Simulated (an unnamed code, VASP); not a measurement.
# La2O3 in two plane-wave programs, part 2 of 2

One calculation is typed for both programs; each brings its own data sets. How far apart do they land? Of the first pair: The structure shown is the start of the unnamed-code relaxation below; VASP solves that cell, so the two are compared at the walk's first step.

VASP 6.6.1 and the unnamed code.

So far. Step 3 (VASP: single point, LDA, start cell, pair 1): The run ends at a pressure of -1.77 GPa, with forces up to 0.73 eV/Å.

## Step 6: VASP: single point, LDA, cell relaxed in part, pair 2

Level of this step: LDA; plane waves and PAW (O, La) (VASP).

The same cell, functional (in two slightly different forms) and mesh now go to VASP, with its own data sets.

The input, INCAR:

```
SYSTEM = La2O3
PREC = Accurate
ENCUT = 600
EDIFF = 1E-06
NELM = 200
ISMEAR = 0
SIGMA = 0.01
LREAL = .FALSE.
ALGO = Normal
GGA = CA
NBANDS = 26
LASPH = .TRUE.
LORBIT = 11
LWAVE = .FALSE.
LCHARG = .FALSE.
ISIF = 2
GGA_COMPAT = .FALSE.
EFERMI = MIDGAP
LMAXMIX = 6
KPAR = 2
```

The input, POSCAR:

```
La2O3
1.0
    3.8770092718      0.0000000000      0.0000000000
   -1.9385046359      3.3575885200      0.0000000000
    0.0000000000      0.0000000000      5.9097621236
O La
3 2
Direct
    0.6666666667      0.3333333333      0.3527729118
    0.3333333333      0.6666666667      0.6472270882
    0.0000000000      0.0000000000      0.0000000000
    0.6666666667      0.3333333333      0.7569079157
    0.3333333333      0.6666666667      0.2430920843
```

The input, KPOINTS:

```
Automatic mesh
0
Gamma
9 9 4
0 0 0
```

PAW data sets: O and La (LDA family, release 64).

Started as:

```sh
> mpirun -np 2 vasp_std
```

Numbers of over 12 decimals in the logs are rounded to 6 here.

What it wrote:

```text
[... set-up lines as in an earlier step ...]
 entering main loop
       N       E                     dE             d eps       ncg     rms          rms(c)
DAV:   1     0.480778315795E+03    0.48078E+03   -0.17083E+04  2324   0.268E+03
DAV:   2     0.861652844279E+02   -0.39461E+03   -0.38221E+03  3132   0.390E+02
DAV:   3    -0.345325162695E+02   -0.12070E+03   -0.11815E+03  3816   0.215E+02
DAV:   4    -0.504517788168E+02   -0.15919E+02   -0.15893E+02  3838   0.839E+01
[...]
DAV:  13    -0.459018939134E+02   -0.23239E-04   -0.73471E-04  3992   0.182E-01    0.327E-02
DAV:  14    -0.459018749622E+02    0.18951E-04   -0.14838E-04  3936   0.108E-01    0.471E-03
DAV:  15    -0.459018758353E+02   -0.87316E-06   -0.83753E-06  3312   0.225E-02
   1 F= -.45901876E+02 E0= -.45901876E+02  d E =0.000000E+00
```

From OUTCAR (step 6):

```text
  Total        0.5095395      0.5095395      0.5061604      0.0000000     -0.0000000      0.0000000
  in kB       10.6119239     10.6119239     10.5415484      0.0000000     -0.0000000      0.0000000
  external PRESSURE =      10.5884654 kB  Pullay stress =       0.0000000 kB

 POSITION                                       TOTAL-FORCE (eV/Angst)
 -----------------------------------------------------------------------------------
      1.93850      1.11920      2.08480         0.000000      0.000000     -0.000063
     -0.00000      2.23839      3.82496        -0.000000     -0.000000      0.000063
      0.00000      0.00000      0.00000         0.000000      0.000000      0.000000
      1.93850      1.11920      4.47315        -0.000000      0.000000      0.008021
     -0.00000      2.23839      1.43662         0.000000      0.000000     -0.008021
 -----------------------------------------------------------------------------------
    total drift:                               -0.000000      0.000000      0.000000

  FREE ENERGIE OF THE ION-ELECTRON SYSTEM (eV)
  ---------------------------------------------------
  free  energy   TOTEN  =       -45.9018758353 eV

  energy  without entropy=      -45.9018758353  energy(sigma->0) =      -45.90187584

[... 1 part as in an earlier step ...]

[... 2 further parts left out ...]
[key lines of the parts left out:]
E-fermi :   8.1678
```

The run ends at a pressure of 1.06 GPa, with forces up to 0.0080 eV/Å.

## Step 7: Side by side

What differs besides the data sets and the points named for the pairs above, as far as they apply: the cutoff is 420 eV in the unnamed code and 600 eV in VASP; the unnamed code's pressure holds a Pulay correction, VASP's none. Total energies have different zeros and are not compared.

The two programs side by side:

| quantity | unnamed code | VASP | difference |
| --- | --- | --- | --- |
| pressure (GPa) | 1.27 | 1.06 | +0.21 |
| gap on the k mesh (eV) | 3.759 | 3.748 | +0.011 |

The largest component of a force difference here is 8 meV/Å. A gap on the mesh is an upper bound, since the band edges may lie between its points.

## Step 8: unnamed code: zone-centre phonons, LDA

Second derivatives magnify differences that forces hide, and they need a tight electronic threshold. The cell compared in this pair holds 69.94 Å³, against 76.93 Å³ for the pair before.

The cell is taken from a series of runs on this material, whose earlier steps may have relaxed, scaled, displaced or heated it; both programs get it as it stands.

The input, input.yaml:

```yaml
crystal:
  lattice:
    - [3.8318146745, 0.0, 0.0]
    - [-1.9159073372, 3.3184488507, 0.0]
    - [0.0, 0.0, 5.4999912906]
  atoms:
    - { symbol: O, position: [0.6666666667, 0.3333333333, 0.3447978582] }
    - { symbol: O, position: [0.3333333333, 0.6666666667, 0.6552021418] }
    - { symbol: O, position: [0.0, 0.0, 0.0] }
    - { symbol: La, position: [0.6666666667, 0.3333333333, 0.7661022997] }
    - { symbol: La, position: [0.3333333333, 0.6666666667, 0.2338977003] }
kpoints:
  mp_grid: { grid: [9, 9, 4] }
hamiltonian:
  xc: lda
  pseudopotentials: { kind: paw, paw: { folder: soft_1 }, xc_functional: pbe }
scf:
  occupations: { method: fixed }
output:
  eigenvalues: true
phonons:
  method: dfpt
  dielectric: true
  rigid_motions: translations
```

Started as:

```sh
> dft run input.yaml --threads 4 --pin off --max-ram 16384MiB --backend cpu --events-out ev --progress --plain --runs-dir out
```

What it wrote:

```text
[...]
Crystal: 5 atoms, lattice volume = 69.936 Å³
Basis set: ecut = 420 eV, 1363 PW (Γ), exchange–correlation on 54×54×80 points (8 copies of the dense FFT grid, shifted against one another)
Bands: 25, of which v1, the nominal top of the filled ones, is band 20 counted from 1 (19 counted from 0)
Symmetry: 12 space group operations
k-points: 95 of 324 (irreducible under 2 space group operations, time reversal used)
[...]
ω (cm⁻¹)  modes    IR ((D/Å)²/amu)
[...]
optical modes at Γ + LO–TO along q̂ = [0.0000, 1.0000, 0.0000]:
      ω (cm⁻¹)  modes    IR ((D/Å)²/amu)
[...]
optical modes at Γ + LO–TO along q̂ = [0.0000, 0.0000, 1.0000]:
      ω (cm⁻¹)  modes    IR ((D/Å)²/amu)
[...]
433.54      2            21.7705
        435.30      1             6.4158
        450.92      2             0.0000
        571.27      1            29.9301
[key lines of the parts left out:]
SCF converged after 11 iterations
Free energy (F): -13827.959614 eV
Fermi energy:    11.608662 eV
```

Wall time 79 s (4 threads of Arm Neoverse V2, shared host); peak memory 1.1 GiB.

## Step 9: VASP: zone-centre phonons, LDA

The same cell, functional (in two slightly different forms) and mesh now go to VASP, with its own data sets.

INCAR: that of step 6 with these lines changed.

```diff
@@ -3,3 +3,3 @@
 ENCUT = 600
-EDIFF = 1E-06
+EDIFF = 1E-08
 NELM = 200
@@ -16,2 +16,4 @@
 ISIF = 2
+IBRION = 8
+LEPSILON = .TRUE.
 GGA_COMPAT = .FALSE.
```

The input, POSCAR:

```
La2O3
1.0
    3.8318146745      0.0000000000      0.0000000000
   -1.9159073372      3.3184488507      0.0000000000
    0.0000000000      0.0000000000      5.4999912906
O La
3 2
Direct
    0.6666666667      0.3333333333      0.3447978582
    0.3333333333      0.6666666667      0.6552021418
    0.0000000000      0.0000000000      0.0000000000
    0.6666666667      0.3333333333      0.7661022997
    0.3333333333      0.6666666667      0.2338977003
```

KPOINTS is that of step 6.

Started as:

```sh
> mpirun -np 2 vasp_std
```

What it wrote:

```text
[... set-up lines as in an earlier step ...]
 entering main loop
       N       E                     dE             d eps       ncg     rms          rms(c)
DAV:   1     0.483473153876E+03    0.48347E+03   -0.17217E+04  2340   0.276E+03
DAV:   2     0.911421036087E+02   -0.39233E+03   -0.37975E+03  3036   0.398E+02
DAV:   3    -0.340339529054E+02   -0.12518E+03   -0.12163E+03  3868   0.220E+02
DAV:   4    -0.500157874121E+02   -0.15982E+02   -0.15953E+02  3894   0.846E+01
[...]
DAV:  15    -0.455513824014E+02   -0.16227E-06   -0.11190E-05  3688   0.236E-02    0.111E-03
DAV:  16    -0.455513824793E+02   -0.77842E-07   -0.79499E-07  4240   0.894E-03    0.663E-04
DAV:  17    -0.455513824759E+02    0.33788E-08   -0.91883E-08  3568   0.213E-03
   1 F= -.45551382E+02 E0= -.45551382E+02  d E =0.000000E+00
 Linear response reoptimize wavefunctions to high precision
DAV:   1    -0.455513824767E+02   -0.76898E-09   -0.18873E-08  3480   0.134E-03
DAV:   2    -0.455513824768E+02   -0.12869E-09   -0.13165E-09  2304   0.476E-04
[...]
RMM:  34    -0.252229371606E+00   -0.62773E-07   -0.22070E-06 20512   0.551E-03    0.649E-05
 first order change of Fermi-energy   0.24807E-04
 force on displaced ion       4 direction 1 :  -9.883  -0.000   0.001
 Born effective charge ion    4 direction 1 :   4.344   0.000   0.000
 Linear response progress:
  Degree of freedom:   6/  6
       N       E                     dE             d eps       ncg     rms          rms(c)
RMM:   1    -0.268501188771E+00   -0.26850E+00   -0.23804E+00  2953   0.506E+01
RMM:   2    -0.297781976521E+00   -0.29281E-01   -0.92645E-02  3600   0.317E+00    0.178E-01
RMM:   3    -0.303584558733E+00   -0.58026E-02   -0.35701E-02  4803   0.953E-01    0.133E-01
RMM:   4    -0.304282863077E+00   -0.69830E-03   -0.47145E-03  5238   0.375E-01    0.105E-01
[...]
RMM:  23    -0.306106105055E+00   -0.81455E-06    0.23458E-07  5138   0.608E-03    0.115E-04
RMM:  24    -0.306106457461E+00   -0.35241E-06   -0.92146E-07  5166   0.599E-03    0.111E-04
RMM:  25    -0.306106452785E+00    0.46761E-08   -0.44106E-08  5204   0.600E-03    0.119E-04
 first order change of Fermi-energy  -0.89961E-01
 force on displaced ion       4 direction 3 :  -0.000  -0.000 -17.097
 Born effective charge ion    4 direction 3 :   0.000   0.000   4.008
 Born effective charges drift removed
 Linear response finished
```

From OUTCAR (step 9):

```text
 MACROSCOPIC STATIC DIELECTRIC TENSOR IONIC CONTRIBUTION
 ------------------------------------------------------
          12.937217     0.000000     0.000000
           0.000000    12.937217     0.000000
           0.000000     0.000000    14.695061
 ------------------------------------------------------

[... 1 part as in an earlier step ...]
```

## Step 10: Differences

What differs besides the data sets and the points named for the pairs above, as far as they apply: VASP's response is taken on the typed mesh, the unnamed code refines its own for the field response alone. Total energies have different zeros and are not compared.

Both answers:

```
                                     quantity  unnamed  VASP  difference
                                        ε∞ xx    5.14   5.15     -0.12 %
                                        ε∞ yy    5.14   5.15     -0.12 %
                                        ε∞ zz    5.18   5.18     -0.02 %
 Born charge of O1 (mean of the diagonal) (e)   -2.84  -2.84        0.00
Born charge of La4 (mean of the diagonal) (e)    4.23   4.23        0.00
                   optical mode 1 to 2 (cm⁻¹)   126.5  126.5     -0.06 %
                        optical mode 3 (cm⁻¹)   231.5  231.7     -0.10 %
                        optical mode 4 (cm⁻¹)   263.0  262.9     +0.04 %
                   optical mode 5 to 6 (cm⁻¹)   294.0  293.8     +0.07 %
                        optical mode 7 (cm⁻¹)   424.8  424.4     +0.10 %
                   optical mode 8 to 9 (cm⁻¹)   433.5  433.0     +0.12 %
                 optical mode 10 to 11 (cm⁻¹)   450.9  450.4     +0.11 %
                       optical mode 12 (cm⁻¹)   482.2  481.9     +0.05 %
```

Modes are paired by rising frequency, not by their patterns, so a pair may set unlike modes beside each other; they are those without the splitting of longitudinal modes.

## Step 11: What came out

```
r.m.s. force difference (single point, LDA, start cell, pair 1)                                                   : 1.5 % of the r.m.s. force
difference in gap on the k mesh (single point, LDA, cell relaxed in part, pair 2)                                 : 0.011 eV
r.m.s. difference of the optical zone-centre modes, each program's sorted by frequency (zone-centre phonons, LDA) : 0.34 cm⁻¹
```

What this shows: The r.m.s. force difference is 1.5 % of the r.m.s. force (single point, LDA, start cell, pair 1), within the 3 % picked in this series as the mark of a large difference. How closely two codes agree says nothing of how well the functional describes the real material.

[Lines on the potential files, build, host, timing and source positions are cut from VASP's logs without a mark.]

[Logs are printed without paths, hosts, clocks, repeated set-up lines and the standing remarks that a program may print on its own settings, such as how far it seeks lower states.]

[Hosts, paths, dates, database ids (printed as entryN), source tags and the programs' standing remarks are cut or masked in the printed files.]

[VASP runs that did not converge can be left out without a line of their own.]
